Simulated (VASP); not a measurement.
# TiO2 (P4_2/mnm) in VASP: a series of runs, part 2 of 2

VASP 6.6.1.

**3. Band structure, r2SCAN**

INCAR reads:

```
ALGO     = Normal         # electronic algorithm
EDIFF    = 1E-6           # SCF threshold, eV
ENCUT    = 450            # plane-wave cutoff, eV
ISIF     = 2              # what is computed and relaxed
ISMEAR   = 0              # smearing method
KPAR     = 4            
LASPH    = T              # aspherical terms in the spheres
LCHARG   = F              # write CHGCAR
LMAXMIX  = 4              # l up to which the mixer works
LMIXTAU  = T            
LREAL    = F              # projectors in reciprocal space
LWAVE    = F              # write WAVECAR
METAGGA  = R2SCAN         # meta-GGA
NELM     = 120            # most SCF steps
PREC     = Accurate       # precision mode
SIGMA    = 0.02           # smearing width, eV
```

KPOINTS reads:

```
k-points
0
Gamma
  8 8 12
```

POSCAR reads:

```
TiO2                                    
1.0
    4.6447927350      0.0000000000      0.0000000000
    0.0000000000      4.6447927350      0.0000000000
    0.0000000000      0.0000000000      2.9669017091
  Ti              O             
     2     4
Direct
     0.5000000000000000    0.5000000000000000    0.0000000000000000
     0.0000000000000000    0.0000000000000000    0.5000000000000000
     0.6949785649527698    0.6949785649527698    0.5000000000000000
     0.8050214350472302    0.1949785649527698    0.0000000000000000
     0.1949785649527698    0.8050214350472302    0.0000000000000000
     0.3050214350472302    0.3050214350472302    0.5000000000000000
```

KPOINTS_OPT reads:

```
path GXMGZRAZ,XR,MA
10
line-mode
reciprocal
 0.0000000000  0.0000000000  0.0000000000  G
 0.0000000000  0.5000000000  0.0000000000  X

 0.0000000000  0.5000000000  0.0000000000  X
 0.5000000000  0.5000000000  0.0000000000  M

 0.5000000000  0.5000000000  0.0000000000  M
 0.0000000000  0.0000000000  0.0000000000  G

 0.0000000000  0.0000000000  0.0000000000  G
 0.0000000000  0.0000000000  0.5000000000  Z

 0.0000000000  0.0000000000  0.5000000000  Z
 0.0000000000  0.5000000000  0.5000000000  R

 0.0000000000  0.5000000000  0.5000000000  R
 0.5000000000  0.5000000000  0.5000000000  A

 0.5000000000  0.5000000000  0.5000000000  A
 0.0000000000  0.0000000000  0.5000000000  Z

 0.0000000000  0.5000000000  0.0000000000  X
 0.0000000000  0.5000000000  0.5000000000  R

 0.5000000000  0.5000000000  0.0000000000  M
 0.5000000000  0.5000000000  0.5000000000  A
```

Potentials or basis: VASP PAW PBE potentials, release 64 (Ti_sv, O).

Launch:

```console
cat potpaw_PBE.64/Ti_sv/POTCAR potpaw_PBE.64/O/POTCAR > POTCAR
mpirun -np 4 vasp_std > vasp.out
```

It took 78 s on 4 MPI ranks of Intel Xeon 6975P-C (Granite Rapids), shared host; peak memory 0.32 GiB.

Results (log left out):

```yaml
Free_energy: -69.7922 eV
Largest_force: 0.043 eV/Å
Band_gap_on_the_k_mesh: 2.19 eV, direct
Band_gap_along_the_path: 2.19 eV, direct
```

Forces on the atoms (eV/Å):
```
Ti   0.000  0.000  0.000
Ti   0.000  0.000  0.000
O   -0.030 -0.030  0.000
O    0.030 -0.030  0.000
O   -0.030  0.030  0.000
O    0.030  0.030  0.000
```

Levels at the corners of the path, in eV from the valence-band top:
```tsv
point	band 22	band 23	band 24	band 25	band 26	band 27
Γ	-0.48	-0.48	0.00	2.19	2.50	2.75
X	-1.63	-0.74	-0.74	2.85	2.85	3.31
X	-1.63	-0.74	-0.74	2.85	2.85	3.31
M	-1.33	-1.10	-1.10	2.22	2.22	2.85
M	-1.33	-1.10	-1.10	2.22	2.22	2.85
Γ	-0.48	-0.48	0.00	2.19	2.50	2.75
Γ	-0.48	-0.48	0.00	2.19	2.50	2.75
Z	-2.27	-1.46	-1.46	3.23	3.23	3.53
Z	-2.27	-1.46	-1.46	3.23	3.23	3.53
R	-2.02	-1.04	-1.04	2.25	2.25	3.55
R	-2.02	-1.04	-1.04	2.25	2.25	3.55
A	-1.25	-0.71	-0.71	2.89	2.89	3.52
A	-1.25	-0.71	-0.71	2.89	2.89	3.53
Z	-2.27	-1.46	-1.46	3.23	3.23	3.53
X	-1.63	-0.74	-0.74	2.85	2.85	3.31
R	-2.02	-1.04	-1.04	2.25	2.25	3.55
M	-1.33	-1.10	-1.10	2.22	2.22	2.85
A	-1.25	-0.71	-0.71	2.89	2.89	3.52
```

Caveat: the cutoff is under 1.25 times the usual one of these potentials, so pressure, stress and relaxed cells hold a basis-set (Pulay) error; the PAW data sets were made with another functional, which shifts forces and pressure a little.

**4. Band structure, PBE**

Changes to INCAR since step 3:

```diff
@@ -2,3 +2,4 @@
 EDIFF    = 1E-6           # SCF threshold, eV
-ENCUT    = 450            # plane-wave cutoff, eV
+ENCUT    = 300            # plane-wave cutoff, eV
+GGA      = PE             # functional
 ISIF     = 2              # what is computed and relaxed
@@ -9,6 +10,4 @@
 LMAXMIX  = 4              # l up to which the mixer works
-LMIXTAU  = T            
 LREAL    = F              # projectors in reciprocal space
 LWAVE    = F              # write WAVECAR
-METAGGA  = R2SCAN         # meta-GGA
 NELM     = 120            # most SCF steps
```

KPOINTS is that of step 3.

POSCAR is that of step 3.

KPOINTS_OPT is that of step 3.

Launch:

```console
cat potpaw_PBE.64/Ti_sv/POTCAR potpaw_PBE.64/O/POTCAR > POTCAR
mpirun -np 4 vasp_std > vasp.out
```

Wall time 31 s (4 MPI ranks of Intel Xeon 6975P-C (Granite Rapids), shared host); peak memory 0.22 GiB.

The run converged, but a check on its numbers failed (symmetry, net force, bounds or a known fault of this set-up), so they aren't taken as properties of the crystal.

Caveat: the cutoff lies under the usual one of these potentials, so the numbers hold a large basis-set error; the pressure on the cell as given is tens of GPa.

**5. Band structure, PBE**

Changes to INCAR since step 4:

```diff
@@ -2,3 +2,3 @@
 EDIFF    = 1E-6           # SCF threshold, eV
-ENCUT    = 300            # plane-wave cutoff, eV
+ENCUT    = 600            # plane-wave cutoff, eV
 GGA      = PE             # functional
```

KPOINTS is that of step 4.

POSCAR is that of step 4.

KPOINTS_OPT is that of step 4.

Launch:

```console
cat potpaw_PBE.64/Ti_sv/POTCAR potpaw_PBE.64/O/POTCAR > POTCAR
mpirun -np 4 vasp_std > vasp.out
```

Wall time 61 s (4 MPI ranks of Intel Xeon 6975P-C (Granite Rapids), shared host); peak memory 0.41 GiB.

Results (log left out):

```yaml
Free_energy: -53.6851 eV
Pressure: 0.0 GPa
Largest_force: 0.005 eV/Å
Band_gap_on_the_k_mesh: 1.83 eV, direct
Band_gap_along_the_path: 1.83 eV, direct
```

Forces in eV/Å, atoms in the order of the input:
```
Ti   0.000  0.000  0.000
Ti   0.000  0.000  0.000
O    0.003  0.003  0.000
O   -0.003  0.003  0.000
O    0.003 -0.003  0.000
O   -0.003 -0.003  0.000
```

Levels at the corners of the path, in eV from the valence-band top:
```csv
point,band 22,band 23,band 24,band 25,band 26,band 27
Γ,-0.43,-0.43,0.00,1.83,2.11,2.38
X,-1.56,-0.71,-0.71,2.47,2.47,2.93
X,-1.56,-0.71,-0.71,2.47,2.47,2.93
M,-1.25,-1.04,-1.04,1.86,1.86,2.47
M,-1.25,-1.04,-1.04,1.86,1.86,2.47
Γ,-0.43,-0.43,0.00,1.83,2.11,2.38
Γ,-0.43,-0.43,0.00,1.83,2.11,2.39
Z,-2.23,-1.40,-1.40,2.87,2.87,3.13
Z,-2.23,-1.40,-1.40,2.87,2.87,3.13
R,-1.98,-0.99,-0.99,1.87,1.87,3.15
R,-1.98,-0.99,-0.99,1.87,1.87,3.15
A,-1.21,-0.67,-0.67,2.52,2.52,3.14
A,-1.21,-0.67,-0.67,2.52,2.52,3.14
Z,-2.23,-1.40,-1.40,2.87,2.87,3.13
X,-1.56,-0.71,-0.71,2.47,2.47,2.93
R,-1.98,-0.99,-0.99,1.87,1.87,3.15
M,-1.25,-1.04,-1.04,1.86,1.86,2.47
A,-1.21,-0.67,-0.67,2.52,2.52,3.14
```

**6. The runs side by side**

```csv
level,cutoff (eV),gap on the mesh (eV),largest force (eV/Å)
PBE,450,1.83,0.01
r2SCAN,450,2.19,0.04
PBE,600,1.83,-
```

Alike in all rows: task band structure; potentials or basis VASP PAW PBE potentials, release 64 (Ti_sv, O); no spin polarisation; cell as given; k mesh 8 × 8 × 12; smearing gaussian 0.02 eV.

On the cell as given the gap runs from 1.83 eV (PBE) to 2.19 eV (r2SCAN).

Caveats: the cutoff is under 1.25 times the usual one of these potentials, so pressure, stress and relaxed cells hold a basis-set (Pulay) error (some runs); the PAW data sets were made with another functional, which shifts forces and pressure a little (some runs).

Total energies depend on the potentials used, so only differences within one code and one set of settings carry meaning.

**7. Comparison with measurements**

Step 2. Measured gap of TiO2: 3.03 eV (direct; 1.6 K; quoted in “Shallow Valence Band of Rutile GeO2 and P-type Doping”, 2020, arxiv:2011.08928). This calculation gives 1.83 eV (-1.20 eV). 2 values of this kind are on record in papers (3.03 to 3.05 eV); this one was drawn at random among those near their median. The value is that of PBE, without temperature or zero-point motion. Semilocal functionals fall short of measured gaps as a rule. The cell is a database's relaxed one, not the measured one, which moves gaps too.

Step 3. Measured gap of TiO2: 3.03 eV (direct; 1.6 K; quoted in “Shallow Valence Band of Rutile GeO2 and P-type Doping”, 2020, arxiv:2011.08928). This calculation gives 2.19 eV (-0.84 eV). 2 values of this kind are on record in papers (3.03 to 3.05 eV); this one was drawn at random among those near their median. The value is that of r2SCAN, without temperature or zero-point motion. The cell is a database's relaxed one, not the measured one, which moves gaps too.

Step 5. Against the measured gap of TiO2, 3.03 eV (direct; 1.6 K; quoted in “Shallow Valence Band of Rutile GeO2 and P-type Doping”, 2020, arxiv:2011.08928), the calculated 1.83 eV is off by -1.20 eV. 2 values of this kind are on record in papers (3.03 to 3.05 eV); this one was drawn at random among those near their median. The value is that of PBE, without temperature or zero-point motion. Semilocal functionals fall short of measured gaps as a rule. The cell is a database's relaxed one, not the measured one, which moves gaps too.
